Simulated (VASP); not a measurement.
# YZn (Pm-3m) in VASP: a series of runs

One crystal, YZn, is run at these levels: PBEsol; tasks: single point, relaxation of cell and atoms.

Program: VASP 6.6.1. These are calculated values, not measurements. Logs are shortened: lines on timing, memory, paths and dates and some standing lists are left out, and cuts for length are marked.

**1. The undisturbed crystal**

The structure is cubic, space group Pm-3m (No. 221). Conventional cell: a = 3.521 Å, b = 3.521 Å, c = 3.521 Å, α = 90.00°, β = 90.00°, γ = 90.00°. Y (site symmetry m-3m) is surrounded by 8 Zn at 3.05 Å. Zn (site symmetry m-3m) has 8 Y at 3.05 Å as nearest neighbours.

**2. Single point, PBEsol (cell and atoms relaxed tightly for response)**

Input file INCAR:

```
PREC = Accurate
ENCUT = 520
EDIFF = 1E-6
ISMEAR = -1
SIGMA = 0.15
LREAL = False
LASPH = True
NELM = 100
ALGO = Normal
ISIF = 2
LWAVE = False
LCHARG = True
GGA = PS
LELF = True
LVHAR = True
NBANDS = 18
```

Input file KPOINTS:

```
Automatic mesh
0
Gamma
  12 12 12
```

Input file POSCAR:

```
YZn
1.0
    3.5210338262      0.0000000000      0.0000000000
    0.0000000000      3.5210338262      0.0000000000
    0.0000000000      0.0000000000      3.5210338262
Y Zn
1 1
Direct
    0.0000000000      0.0000000000      0.0000000000
    0.5000000000      0.5000000000      0.5000000000
```

Potentials or basis: VASP PAW PBE potentials, release 64 (Y_sv, Zn).

Run with:

```sh
cat potpaw_PBE.64/Y_sv/POTCAR potpaw_PBE.64/Zn/POTCAR > POTCAR
mpirun -np 1 vasp_std > vasp.out
```

OUTCAR:

```text
PREC = Accurate
   ENCUT = 520
   EDIFF = 1E-6
   ISMEAR = -1
   LREAL = False
   LASPH = True
   NELM = 100
   ISIF = 2
   GGA = PS

 ion  position               nearest neighbor table
   1  0.000  0.000  0.000-   2 3.05   2 3.05   2 3.05   2 3.05   2 3.05   2 3.05   2 3.05   2 3.05

   2  0.500  0.500  0.500-   1 3.05   1 3.05   1 3.05   1 3.05   1 3.05   1 3.05   1 3.05   1 3.05

  LATTYP: Found a simple cubic cell.
 ALAT       =     3.5210338262

  Lattice vectors:

 A1 = (   3.5210338262,   0.0000000000,   0.0000000000)
 A2 = (   0.0000000000,   3.5210338262,   0.0000000000)
 A3 = (   0.0000000000,   0.0000000000,   3.5210338262)

Analysis of symmetry for initial positions (statically):
=====================================================================
 Subroutine PRICEL returns:
 Original cell was already a primitive cell.

 Routine SETGRP: Setting up the symmetry group for a
 simple cubic supercell.

 Subroutine GETGRP returns: Found 48 space group operations
 (whereof 48 operations were pure point group operations)
 out of a pool of 48 trial point group operations.

The static configuration has the point symmetry O_h .

Analysis of symmetry for dynamics (positions and initial velocities):
=====================================================================
 Subroutine PRICEL returns:
 Original cell was already a primitive cell.

 Routine SETGRP: Setting up the symmetry group for a
 simple cubic supercell.

 Subroutine GETGRP returns: Found 48 space group operations
 (whereof 48 operations were pure point group operations)
 out of a pool of 48 trial point group operations.

The dynamic configuration has the point symmetry O_h .

 Subroutine INISYM returns: Found 48 space group operations
 (whereof 48 operations are pure point group operations),
 and found     1 'primitive' translations

----------------------------------------------------------------------------------------

                                     Primitive cell

  volume of cell :      43.6526

  direct lattice vectors                    reciprocal lattice vectors
     3.521033826  0.000000000  0.000000000     0.284007496  0.000000000  0.000000000
     0.000000000  3.521033826  0.000000000     0.000000000  0.284007496  0.000000000
     0.000000000  0.000000000  3.521033826     0.000000000  0.000000000  0.284007496

[... 73 lines left out ...]
 SYSTEM =  unknown system
   PREC   = accura    normal or accurate (medium, high low for compatibility)
   ISTART =      0    job   : 0-new  1-cont  2-samecut
   ICHARG =      2    charge: 1-file 2-atom 10-const
   ISPIN  =      1    spin polarized calculation?
   LNONCOLLINEAR =      F non collinear calculations
   LSORBIT =      F    spin-orbit coupling
   LASPH  =      T    aspherical Exc in radial PAW
   ENCUT  =  520.0 eV  38.22 Ry    6.18 a.u.   6.55  6.55  6.55*2*pi/ulx,y,z
   NELM   =    100;   NELMIN=  2; NELMDL= -5     # of ELM steps
   EDIFF  = 0.1E-05   stopping-criterion for ELM
   LREAL  =      F    real-space projection
   EDIFFG = 0.1E-04   stopping-criterion for IOM
   NSW    =      0    number of steps for IOM
   IBRION =     -1    ionic relax: 0-MD 1-quasi-New 2-CG
   NFREE  =      0    steps in history (QN), initial steepest desc. (CG)
   ISIF   =      2    stress and relaxation
   ISYM   =      2    0-nonsym 1-usesym 2-fastsym
   POTIM  = 0.5000    time-step for ionic-motion
   TEBEG  =    0.0;   TEEND  =   0.0 temperature during run
   PSTRESS=    0.0 pullay stress
   NELECT =      23.0000    total number of electrons
   NUPDOWN=      -1.0000    fix difference up-down
   EMIN   =  10.00;   EMAX   =-10.00  energy-range for DOS
   EFERMI =   0.00;   METHOD = LEGACY
   ISMEAR =    -1;   SIGMA  =   0.15  broadening in eV -4-tet -1-fermi 0-gaus
   EFERMI_NEDOS =   21; number of points for ismear=-14 and -15
   IALGO  =     38    algorithm
   IMIX   =      4    mixing-type and parameters
     AMIX     =   0.40;   BMIX     =  1.00
     AMIX_MAG =   1.60;   BMIX_MAG =  1.00
  volume/ion in A,a.u.               =      21.83       147.29
  Fermi-wavevector in a.u.,A,eV,Ry     =   1.322251  2.498692 23.787716  1.748348
  Thomas-Fermi vector in A             =   2.451946
   LORBIT       =      0    0 simple, 1 ext, 2 COOP (PROOUT), +10 PAW based schemes
   GGA     = PS    functional components
   LHFCALC =     F    Hartree Fock is set to
   AEXX    =    0.0000 exact exchange contribution
   IVDW    =     0    specifies the selected vdW correction
   LEPSILON=     F    determine dielectric tensor
   LRPA    =     F    only Hartree local field effects (RPA)
 non-spin polarized calculation
  energy-cutoff  :      520.00
  volume of cell :       43.65
 maximum number of plane-waves:      1208
 NGX is ok and might be reduce to    28
   NGX = 13   NGY = 13   NGZ = 13

 number of electron      23.0000026 magnetization

 Free energy of the ion-electron system (eV)
  ---------------------------------------------------
  ext. energy  EPLUGINS =         0.00000000
  ---------------------------------------------------
  free energy    TOTEN  =        -9.20290249 eV

  energy without entropy =       -9.06990560  energy(sigma->0) =       -9.13640404

 E-fermi :   3.2701     XC(G=0): -10.6787

 val. band max:        3.2647323968   @ k =   0.5000   0.3333   0.0833
 cond. band min:       3.3144355493   @ k =   0.1667   0.0000   0.0000
 fundamental gap:      0.0497031525
 Fermi energy:         3.2700862773

 k-point     1 :       0.0000    0.0000    0.0000
  band No.  band energies     occupation
      1     -39.2048      2.00000
      2     -19.0724      2.00000
      3     -19.0724      2.00000
      4     -19.0724      2.00000
      5      -3.9212      2.00000
      6      -3.8750      2.00000
[... 481 lines left out ...]
      5      -3.8388      2.00000
      6      -3.7968      2.00000
[... 10 lines left out ...]
     17       9.9854      0.00000
     18      11.2785      0.00000

 [... further k-points ...]
[... 5 lines left out ...]
  --------------------------------------------------------------------------------------
  -------------------------------------------------------------------------------------
  Total        0.0010070      0.0010070      0.0010070      0.0000000      0.0000000      0.0000000
  in kB        0.0369607      0.0369607      0.0369607      0.0000000      0.0000000      0.0000000
  external PRESSURE =       0.0369607 kB  Pullay stress =       0.0000000 kB

 VOLUME and BASIS-vectors are now :
 -----------------------------------------------------------------------------
  energy-cutoff  :      520.00
  volume of cell :       43.65
      direct lattice vectors                 reciprocal lattice vectors
     3.521033826  0.000000000  0.000000000     0.284007496  0.000000000  0.000000000
     0.000000000  3.521033826  0.000000000     0.000000000  0.284007496  0.000000000
     0.000000000  0.000000000  3.521033826     0.000000000  0.000000000  0.284007496

 POSITION                                       TOTAL-FORCE (eV/Angst)
 -----------------------------------------------------------------------------------
      0.00000      0.00000      0.00000         0.000000      0.000000      0.000000
      1.76052      1.76052      1.76052         0.000000      0.000000      0.000000
 -----------------------------------------------------------------------------------
    total drift:                                0.000000      0.000000      0.000000

  FREE ENERGIE OF THE ION-ELECTRON SYSTEM (eV)
  ---------------------------------------------------
  free  energy   TOTEN  =        -9.2029024871 eV

  energy  without entropy=       -9.0699055960  energy(sigma->0) =       -9.13640404
```

OSZICAR:

```text
N       E                     dE             d eps       ncg     rms          rms(c)
DAV:   1     0.112366038227E+03    0.11237E+03   -0.11563E+04  3024   0.152E+03
DAV:   2    -0.387721528439E+01   -0.11624E+03   -0.11317E+03  3180   0.314E+02
DAV:   3    -0.954755160007E+01   -0.56703E+01   -0.56136E+01  3790   0.656E+01
DAV:   4    -0.969267097575E+01   -0.14512E+00   -0.14470E+00  4126   0.773E+00
DAV:   5    -0.969513217981E+01   -0.24612E-02   -0.24595E-02  3806   0.845E-01    0.300E+01
DAV:   6    -0.926990616716E+01    0.42523E+00   -0.12030E+00  3706   0.152E+01    0.179E+01
DAV:   7    -0.922661262182E+01    0.43294E-01   -0.62770E-01  4346   0.675E+00    0.408E+00
DAV:   8    -0.920695204485E+01    0.19661E-01   -0.10513E-01  3668   0.417E+00    0.843E-01
DAV:   9    -0.920298143951E+01    0.39706E-02   -0.29337E-02  3262   0.126E+00    0.212E-01
DAV:  10    -0.920291802882E+01    0.63411E-04   -0.21817E-03  3376   0.307E-01    0.999E-02
DAV:  11    -0.920290155361E+01    0.16475E-04   -0.14994E-04  4402   0.112E-01    0.128E-02
DAV:  12    -0.920290248712E+01   -0.93350E-06   -0.37424E-06  3336   0.156E-02
   1 F= -.92029025E+01 E0= -.91364040E+01  d E =-.132997E+00
```

Wall time 46 s (1 thread of AMD EPYC 9R45 (Zen 5), shared host); peak memory 0.19 GiB.

Results:

```
Free energy            : -9.2029 eV
Pressure               : 0.0 GPa
Band gap on the k mesh : none (metal or under the smearing width)
```

Caveat: the PAW data sets were made with another functional, which shifts forces and pressure a little.

**3. Relaxation of cell and atoms, PBEsol (cell and atoms relaxed tightly for response)**

Input file INCAR:

```
  PREC = Accurate
  ENCUT = 600
  EDIFF = 1E-6
  ISMEAR = -1
  SIGMA = 0.15
  LREAL = False
  LASPH = True
  NELM = 100
  ALGO = Normal
  ISIF = 3
  LWAVE = False
  LCHARG = False
  GGA = PS
  IBRION = 2
  NSW = 80
  EDIFFG = -0.001
```

Input file KPOINTS:

```
regular mesh
0
Gamma
  12 12 12
```

Input file POSCAR:

```
YZn
1.0
    3.5213664718      0.0000000000      0.0000000000
    0.0000000000      3.5213664718      0.0000000000
    0.0000000000      0.0000000000      3.5213664718
Y Zn
1 1
Direct
    0.0000000000      0.0000000000      0.0000000000
    0.5000000000      0.5000000000      0.5000000000
```

Potentials or basis: VASP PAW PBE potentials, release 64 (Y_sv, Zn).

Run with:

```sh
cat potpaw_PBE.64/Y_sv/POTCAR potpaw_PBE.64/Zn/POTCAR > POTCAR
mpirun -np 1 vasp_std > vasp.out
```

It took 1.7 min on 1 thread of AMD EPYC 9R45 (Zen 5), shared host; peak memory 0.2 GiB.

The run converged. Its results:

| Quantity | Value |
| --- | --- |
| Free energy | -9.2028 eV |
| Relaxed volume | 21.82 Å³/atom |
| Relaxed cell | a = 3.520 Å, b = 3.520 Å, c = 3.520 Å, α = 90.00°, β = 90.00°, γ = 90.00° |
| Space group after relaxing (to 0.05 Å) | Pm-3m (No. 221) |
| Energy gained by relaxing | 0.0 meV/atom |
| Ionic steps | 5 |
| Pressure after relaxing | 0.0 GPa |
| Band gap on the k mesh | none (metal or under the smearing width) |

Final structure:
```yaml
crystal:
  lattice:
    - [3.52043, 0.00000, 0.00000]
    - [0.00000, 3.52043, 0.00000]
    - [0.00000, 0.00000, 3.52043]
  atoms:
    - { symbol: Y, position: [0.00000, 0.00000, 0.00000] }
    - { symbol: Zn, position: [0.50000, 0.50000, 0.50000] }
```

Levels at points of the mesh, in eV from the Fermi level:
```tsv
k point	band 9	band 10	band 11	band 12	band 13	band 14	band 15
(0.00, 0.00, 0.00)	-6.93	-6.93	-0.06	-0.06	4.48	4.48	4.48
(0.50, 0.00, 0.00)	-6.91	-4.09	-3.46	0.40	1.46	1.46	4.61
(0.50, 0.50, 0.00)	-6.78	-4.04	-0.13	-0.13	0.20	2.92	2.92
(0.50, 0.50, 0.50)	-6.78	-1.98	-1.98	-1.98	-0.40	5.46	5.46
```

Caveat: the PAW data sets were made with another functional, which shifts forces and pressure a little.
